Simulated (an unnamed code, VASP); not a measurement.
# Cross-check of SrMn2As2 between VASP and the unnamed code, part 2 of 2

Wanted: the spread between two codes on one cell, functional and k mesh. The cell is taken from a series of VASP runs on this material, whose earlier steps may have relaxed, scaled or displaced it; both programs get it as it stands.

VASP 6.6.1 and the unnamed code.

So far: The structure; VASP: single point, HSE06.

## Step 3: unnamed code: single point, HSE06

Level of this step: the unnamed code beside VASP: Kohn-Sham DFT, plane waves, HSE06 (unnamed code).

The unnamed code runs on its default PAW (the set named soft_2) files.

The same cell, functional, mesh and smearing now go to the unnamed code, which takes its cutoff from its data sets.

Contents of input.yaml:

```yaml
crystal:
  lattice:
    - [4.0763099881, 0.0, 0.0]
    - [-2.0381549941, 3.5301880034, 0.0]
    - [0.0, 0.0, 7.351467]
  atoms:
    - { symbol: Sr, position: [0.0, 0.0, 0.0] }
    - { symbol: As, position: [0.3333333333, 0.6666666667, 0.282043] }
    - { symbol: As, position: [0.6666666667, 0.3333333333, 0.717957] }
    - { symbol: Mn, position: [0.3333333333, 0.6666666667, 0.612317], spin: 4.0 }
    - { symbol: Mn, position: [0.6666666667, 0.3333333333, 0.387683], spin: -4.0 }
hamiltonian:
  xc: { exchange: pbe, correlation: pbe, exx: { coeff: 0.25, omega: 0.2 } }
  pseudopotentials: { kind: paw }
magnetization:
  spin_polarized: true
kpoints:
  mp_grid: { grid: [5, 5, 3] }
scf:
  occupations: { method: methfessel_paxton, width: 0.1 }
  n_extra_bands: 11
output:
  forces: true
  stress: true
  eigenvalues: true
```

Started as:

```sh
$ dft run input.yaml --threads 4 --pin off --max-ram 9216MiB --backend cpu --events-out ev --progress --plain --runs-dir out
```

Numbers of over 12 decimals in the logs are rounded to 6 here.

The program printed:

```text
Warning: output.stress: scf.convergence.dr2_threshold = 1e-7 eV (the SCF's general default) is looser than the 5e-10 eV advised for a printed stress (1e-10 eV for each atom of the cell: 5). What an SCF threshold leaves in a stress goes as its square root, and in the free energy as the threshold itself, and one threshold admits the most on a small cell: [figures from the program's tests cut] Set scf.convergence.dr2_threshold to 5e-10 eV or tighter. The threshold is an SCF's pass mark: one that does not reach it within its budget of iterations ends unconverged, or closes short of it on a stop that the run arms, and scf.convergence.dr2_threshold's page says what that costs each kind of run
Warning: output.stress: scf.exx.energy_threshold = 1e-6 eV is looser than the 5e-8 eV advised for a stress under a hybrid functional (1e-8 eV for each atom of the cell: 5). Every SCF of the exchange loop can meet its threshold on dr2 while the loop round them stops early: no threshold on dr2 bounds what that leaves in the stress. Set scf.exx.energy_threshold to 5e-8 eV or tighter. The threshold is the loop's pass mark: a loop that does not reach it within its budget of cycles ends unconverged, and scf.exx.energy_threshold's page has the law
scf.n_extra_bands = 11 over 35 filled bands (N_el = 70.0): the run solves 46 bands
Engine: dft, x86_64-unknown-linux-gnu
Pseudopotentials: kind: paw
Pseudopotential: Sr, paw, valence charge 10, recommended cutoff 420 eV (normal), Sr.paw
Pseudopotential: As, paw, valence charge 15, recommended cutoff 420 eV (normal), As.paw
Pseudopotential: Mn, paw, valence charge 15, recommended cutoff 420 eV (normal), Mn.paw
Functional definition: unnamed
  parameter a_1 = 0.25
  parameter omega_1 = 0.2/angstrom
  exchange = pbe_x + (-a_1)*pbe_x_sr(omega_1) + a_1*exact_x_sr(omega_1)
  correlation = pbe_c
Crystal: 5 atoms, lattice volume = 105.789 Å³
Basis set: ecut = 420 eV, 2053 PW (Γ), exchange–correlation on 60×60×100 points (8 copies of the dense FFT grid, shifted against one another)
Bands: 46, of which v1, the nominal top of the filled ones, is band 35 counted from 1 (34 counted from 0)
Symmetry: 6 space group operations
Space group: P3m1 (ITA 156), of the structure as read, at distance tolerance 4.7e-5 Å
Magnetic group: BNS 164.87 (UNI 1317), of the structure as read, at distance tolerance 4.7e-5 Å
k-points: 12 of 75 (time reversal used)
Non-local potential: Sr, projectors of the file, l = 0: 3, l = 1: 2, l = 2: 2
Non-local potential: As, projectors of the file, l = 0: 2, l = 1: 2, l = 2: 3, l = 3: 1
Non-local potential: Mn, projectors of the file, l = 0: 3, l = 1: 2, l = 2: 3, l = 3: 1
PAW form: soft (Blöchl's): semilocal exchange-correlation on the pseudo side does not see the compensation charge
PAW frozen core: Sr, regenerated for the run's functional, and the local potential with it (the file was generated under x = pbe(κ = 0.804, μ = 0.219515), c = pbe(β = 0.066725))
PAW frozen core: As, regenerated for the run's functional, and the local potential with it (the file was generated under x = pbe(κ = 0.804, μ = 0.219515), c = pbe(β = 0.066725))
PAW frozen core: Mn, regenerated for the run's functional, and the local potential with it (the file was generated under x = pbe(κ = 0.804, μ = 0.219515), c = pbe(β = 0.066725))
PAW one-centre angular grid: Sr, 110 points (default); XC on 64 Gauss nodes
PAW one-centre angular grid: As, 590 points (default); XC on 64 Gauss nodes
PAW one-centre angular grid: Mn, 590 points (default); XC on 64 Gauss nodes
Initial density: superposition of atomic densities (chi_scale 0.1, normalization cell, long waves kept (reshape's long-wave potential 0.12 eV rms))
Starting moments: Σ|m| = 8 μB on 2 of 5 sites
Starting magnetic order: antiferromagnet; an inversion exchanges its spin sublattices: spin-degenerate at every k-point
Initial wavefunctions: pseudopotential atomic-orbital guess
Functional: x = pbe(κ = 0.804, μ = 0.219515), c = pbe(β = 0.066725), warm-up for x = pbe(κ = 0.804, μ = 0.219515) + 0.25 (exact − pbe) at short range (hse, ω = 0.2 Å⁻¹), c = pbe(β = 0.066725)
iter 1 solved again at ethr=1.01e-2 eV; its pass at ethr=1.00e-1 eV (dr2=7.06e0 eV) is discarded
SCF iter   1: F=—  HF=-21057.798280 eV  |F-HF|=—  |Δ(HF+E_count)|=         —  Δρ=4.47e-2 (↑4.47e-2 ↓4.47e-2)  dr2=6.98e0  dr2_m=4.90e-1  M=0.000 μB ∫|m|=7.195 μB  β_m=0.30  ethr=1.01e-2  ⟨swp⟩=3.0  Hψ=5644  notcnv=0
preconditioner: auto → none  [insulator: Δε(μ)=0.085 eV  Ē_g=9.396 eV  σ=0.100 eV  W_gap=0.64  n_scr=34 (ndim 8)  ℏωp=20.4 eV  f_vac=0.000  D(μ)=2.72/eV (n_scr^D=22)]
SCF iter   2: F=—  HF=-21057.315731 eV  |F-HF|=—  |Δ(HF+E_count)|=   4.83e-1  S|Δr|=    0.00e0  Δρ=3.60e-2 (↑3.60e-2 ↓3.60e-2)  dr2=5.94e0  dr2_m=3.37e-1  M=0.000 μB ∫|m|=7.654 μB  β_m=0.30  ethr=9.97e-3  ⟨swp⟩=4.7  Hψ=3048  notcnv=0  defer=4
SCF iter   3: F=—  HF=-21056.996320 eV  |F-HF|=—  |Δ(HF+E_count)|=   3.19e-1  S|Δr|=    0.00e0  Δρ=2.06e-2 (↑2.06e-2 ↓2.06e-2)  dr2=2.16e0  dr2_m=1.64e-1  M=-0.000 μB ∫|m|=7.354 μB  β_m=0.30  ethr=8.49e-3  ⟨swp⟩=4.9  Hψ=2854  notcnv=0
iter 4 solved again at ethr=1.63e-4 eV; its pass at ethr=3.09e-3 eV (dr2=1.14e-1 eV) is discarded
[...]
SCF iter   5: F=—  HF=-21061.511431 eV  |F-HF|=—  |Δ(HF+E_count)|=   1.29e-8  S|Δr|=    0.00e0  Δρ=9.22e-7 (↑9.02e-7 ↓9.22e-7)  dr2=1.07e-9  dr2_m=6.73e-10  M=-0.000 μB ∫|m|=9.227 μB  β_m=0.63  ethr=1.32e-11  ⟨swp⟩=4.1  Hψ=2398  notcnv=0
SCF iter   6: F=-21061.511431 eV  HF=-21061.511431 eV  |F-HF|=2.55e-11  |Δ(HF+E_count)|=  5.46e-11  S|Δr|=    0.00e0  Δρ=1.25e-7 (↑1.25e-7 ↓1.13e-7)  dr2=4.08e-11  dr2_m=6.38e-12  M=-0.000 μB ∫|m|=9.227 μB  ethr=1.93e-12 (applied; sched 1.42e-12)  ⟨swp⟩=4.4  Hψ=2506  notcnv=0
SCF 5 converged in 6 iterations: F = -21061.511431 eV  dr2 = 4.08e-11
  Residual-converged pass: ⟨swp⟩=3.1  Hψ=2610  notcnv=0  max |occ|·‖R‖ = 2.7e-7 eV (tolerance 2.7e-7 eV)  dr2=4.25e-11  dr2_m=6.23e-12  dr2_onsite=7.47e-12  max |Δocc| = 1.2e-13
hybrid outer 4: dexx = +1.609e-6 eV, tail = 2.10e-7 eV, Δε = 2.68e-4 eV (about 6.15e-5 eV left of the loop's levels), ΔF = 1.64e-3 eV/Å (tail 2.07e-3)
Exchange kernel: α = 0.2500, screened, ω = 0.2000 Å⁻¹, Wigner–Seitz truncation, v(0) = 1128.6367 eV·Å³, q-mesh 5×5×3, nearest image of the exchange supercell L = 20.38 Å, pair-density grid 20×20×32, without the augmentation charges, whose exchange is taken in its separable form by FFT convolution over the k-point mesh (sized by the pseudopotential files, 24×24×50 at the most), smooth part of the exact exchange by density-matrix convolution
Frozen-core exchange: fock
SCF iter   1: F=—  HF=-21061.511432 eV  |F-HF|=—  |Δ(HF+E_count)|=         —  Δρ=2.49e-6 (↑2.46e-6 ↓2.49e-6)  dr2=1.36e-8  dr2_m=5.16e-9  M=-0.000 μB ∫|m|=9.227 μB  β_m=0.30  ethr=1.50e-9  ⟨swp⟩=8.2  Hψ=3628  notcnv=0
SCF iter   2: F=—  HF=-21061.511432 eV  |F-HF|=—  |Δ(HF+E_count)|=   2.34e-8  S|Δr|=    0.00e0  Δρ=2.48e-6 (↑2.48e-6 ↓2.47e-6)  dr2=2.59e-9  dr2_m=5.66e-9  M=-0.000 μB ∫|m|=9.227 μB  β_m=0.37  ethr=1.67e-11  ⟨swp⟩=5.8  Hψ=3106  notcnv=0
SCF iter   3: F=—  HF=-21061.511432 eV  |F-HF|=—  |Δ(HF+E_count)|=   1.45e-9  S|Δr|=    0.00e0  Δρ=1.87e-6 (↑1.87e-6 ↓1.87e-6)  dr2=3.49e-10  dr2_m=3.29e-9  M=0.000 μB ∫|m|=9.227 μB  β_m=0.67  ethr=3.25e-12  ⟨swp⟩=5.2  Hψ=2699  notcnv=0  defer=3
SCF iter   4: F=—  HF=-21061.511432 eV  |F-HF|=—  |Δ(HF+E_count)|=  8.62e-10  S|Δr|=    0.00e0  Δρ=3.96e-7 (↑3.96e-7 ↓3.78e-7)  dr2=8.29e-10  dr2_m=7.34e-11  M=-0.000 μB ∫|m|=9.227 μB  β_m=0.63  ethr=2.00e-12 (applied; sched 1.00e-12)  ⟨swp⟩=4.6  Hψ=2674  notcnv=0
SCF iter   5: F=-21061.511432 eV  HF=-21061.511432 eV  |F-HF|=2.91e-11  |Δ(HF+E_count)|=  2.15e-10  S|Δr|=    0.00e0  Δρ=1.26e-7 (↑1.15e-7 ↓1.26e-7)  dr2=4.56e-11  dr2_m=7.71e-12  M=-0.000 μB ∫|m|=9.227 μB  ethr=1.70e-12 (applied; sched 1.00e-12)  ⟨swp⟩=4.0  Hψ=2231  notcnv=0
SCF 6 converged in 5 iterations: F = -21061.511432 eV  dr2 = 4.56e-11
  Residual-converged pass: ⟨swp⟩=3.1  Hψ=2415  notcnv=0  max |occ|·‖R‖ = 2.6e-7 eV (tolerance 2.7e-7 eV)  dr2=5.08e-11  dr2_m=7.61e-12  dr2_onsite=7.58e-12  max |Δocc| = 9.1e-15
hybrid outer 5: dexx = +7.280e-8 eV, tail = 9.59e-9 eV, Δε = 1.16e-4 eV (about 3.52e-5 eV left of the loop's levels), ΔF = 2.76e-4 eV/Å (tail 4.40e-4)
this state was not tested for a lower state beside it, because the functional holds exact exchange (a hybrid, or Hartree-Fock), whose exchange loop this test does not read (fock_operator); the stability check (scf.self_checks: high) cannot read this state: a pseudopotential is PAW: the check reads norm-conserving sets alone
hybrid SCF converged: 5 outer / 32 inner (+22 warm-up), last move |dexx| = 7.28e-8 eV, tail = 9.59e-9 eV
Magnetization: -0.0000 μB (35.0000 up, 35.0000 down)
Absolute magnetization: 9.2313 μB (∫|ρ↑−ρ↓|, with the PAW one-centre terms)
Spin contamination: 4.7304 ħ² per cell (⟨S²⟩ above its minimum at these occupations)
Per-site moments (μB) at R_I (Å): [(-4.473265774992809e-9, 1.293822), (0.00299002, 1.001549), (-0.00298998, 1.001549), (4.044916, 1.001549), (-4.044916, 1.001549)]
Free energy (F): -21061.511432 eV
Frozen-core exchange: fock
Harris-Foulkes:  -21061.511432 eV  (|F-HF|=2.91e-11)
Internal energy: -21061.511507 eV  (E = F + TS)
E sigma→0 (E₀):  -21061.511451 eV
Entropy (-TS):   0.000076 eV (0.015 meV/atom)
Fermi energy:    11.487543 eV
Step filling:    the computed levels leave a gap of 0.4859 eV = 4.9 smearing widths at the electron count; against every level under it full and every level over it empty, smearing changes F+E_penalty+E_count by +6.05e-3 meV and its σ→0 estimate by -0.013 meV
--- Per-component energies (eV) ---
  E_band       = -1285.776128
  E_kinetic    = 1059.634110
  E_local      = -10022.803919  (includes V_loc(G=0)·N_el)
  E_nonlocal   = -639.645251
  E_hartree    = 4657.305865
  E_xc         = -448.367095
  E_vxc        = -487.562398  (∫ρ·V_xc dr)
  E_exx        = -280.172476  (= α·E_x^exact, valence–valence)
  E_paw        = -8811.005306  (= ΣΔE_a)
  E_vpaw       = 50.334581  (= ΣTr[D̂ρ^β])
  E_aug_tail   = -0.000002  (compensation charges beyond the density's cutoff)
  E_ewald      = -6574.171872
  E_core_change = -2.285563  (= ΣΔE_core)
  E_smearing   = 0.000076  (= −TS)
  E_closure    = 0.000000  (closes the sum)
  Σ components = -21061.511432   (vs F -21061.511432, Δ=0.00e0)
--- Forces (eV/Å), atoms counted from 1 ---
  atom   1  Sr    -0.00000000     0.00000000     0.00000001
  atom   2  As    -0.00000000    -0.00000000    -1.44322343
  atom   3  As     0.00000000     0.00000000     1.44322344
  atom   4  Mn    -0.00000000    -0.00000000     0.29132037
  atom   5  Mn     0.00000000     0.00000000    -0.29132069
  max |Σ_I F_I| component: 2.96e-7 eV/Å
--- Stress (GPa, compression-positive) ---
       11.550434       0.000000      -0.000000
        0.000000      11.550434       0.000000
       -0.000000       0.000000       7.024496
  P = ⅓ Tr σ = 10.0418 GPa (100.418 kbar)
--- Band table (eV; the first three rows and the last of 24) ---
  k-point 0 ↑: bands = [... 31 lower, 8.8329, 10.0078, 11.2574, 11.2574, 12.8169, 13.3891, 13.3891, 13.8553, ... 7 higher]
  k-point 1 ↑: bands = [... 31 lower, 8.8985, 9.0311, 11.0938, 11.0938, 13.0117, 13.4721, 13.4721, 14.4924, ... 7 higher]
  k-point 2 ↑: bands = [... 31 lower, 8.7743, 9.2505, 9.8218, 10.4627, 12.3574, 13.6134, 13.6588, 14.1680, ... 7 higher]
  k-point 11 ↓: bands = [... 31 lower, 7.5746, 8.1559, 8.6330, 9.0599, 12.5432, 12.9748, 13.3101, 14.0859, ... 7 higher]
```

Run time: 92 s. Hardware: 4 threads of AMD EPYC 9R14 (Zen 4), shared host; peak memory 2.2 GiB; 5.5 min of CPU time.

In the SCF lines HF is the Harris–Foulkes energy and dr2 the Hartree energy of the density residual, in eV; the loop may stop once dr2 is under the threshold and the program's other checks hold. Hψ counts applications of the Hamiltonian.

The run ends at a pressure of 10.04 GPa, with forces up to 1.4 eV/Å.

## Step 4: Differences

Known differences besides the potentials themselves: exact exchange at q = 0 is treated differently, which shows on coarse meshes; VASP keeps PBE cores, the unnamed code makes them for the functional; the data sets hold 70 valence electrons in the unnamed code (default PAW (the set named soft_2) files) and 46 in VASP; the cutoff is 420 eV in the unnamed code and 400 eV in VASP; VASP takes a coarser grid for exact exchange (PRECFOCK = Fast); site moments are counted in spheres of each program's own size. Total energies have different zeros and are not compared.

The two programs side by side:

| quantity | unnamed code | VASP | difference |
| --- | --- | --- | --- |
| gap on the k mesh (eV) | 0.486 | 0.489 | -0.003 |
| moment on Mn4 (μB) | 4.04 | 4.20 | -0.16 |
| moment on Mn5 (μB) | -4.04 | -4.20 | +0.16 |

Forces (eV/Å; atoms numbered as in POSCAR):

| atom | unnamed code x, y, z | VASP x, y, z |
| --- | --- | --- |
| Sr1 | 0.000, 0.000, 0.000 | 0.000, 0.000, 0.000 |
| As2 | 0.000, 0.000, -1.443 | 0.000, 0.000, -1.442 |
| As3 | 0.000, 0.000, 1.443 | 0.000, 0.000, 1.442 |
| Mn4 | 0.000, 0.000, 0.291 | 0.000, 0.000, 0.303 |
| Mn5 | 0.000, 0.000, -0.291 | 0.000, 0.000, -0.303 |

The forces differ by 4.3 meV/Å r.m.s., which is 0.8 % of the r.m.s. force of 0.54 eV/Å (both taken over all components). A gap on the mesh is an upper bound, since the band edges may lie between its points.

## Step 5: What came out

```
r.m.s. force difference (single point, HSE06) : 0.79 % of the r.m.s. force
```

**Reading.** The r.m.s. force difference is 0.79 % of the r.m.s. force (single point, HSE06), within the 3 % picked in this series as the mark of a large difference. How closely two codes agree says nothing of how well the functional describes the real material.

[Lines on the potential files, build, host, timing and source positions are cut from VASP's logs without a mark.]

[Logs are printed without paths, hosts, clocks, repeated set-up lines and the standing remarks that a program may print on its own settings, such as how far it seeks lower states.]

[Hosts, paths, dates, database ids (printed as entryN), source tags and the programs' standing remarks are cut or masked in the printed files.]
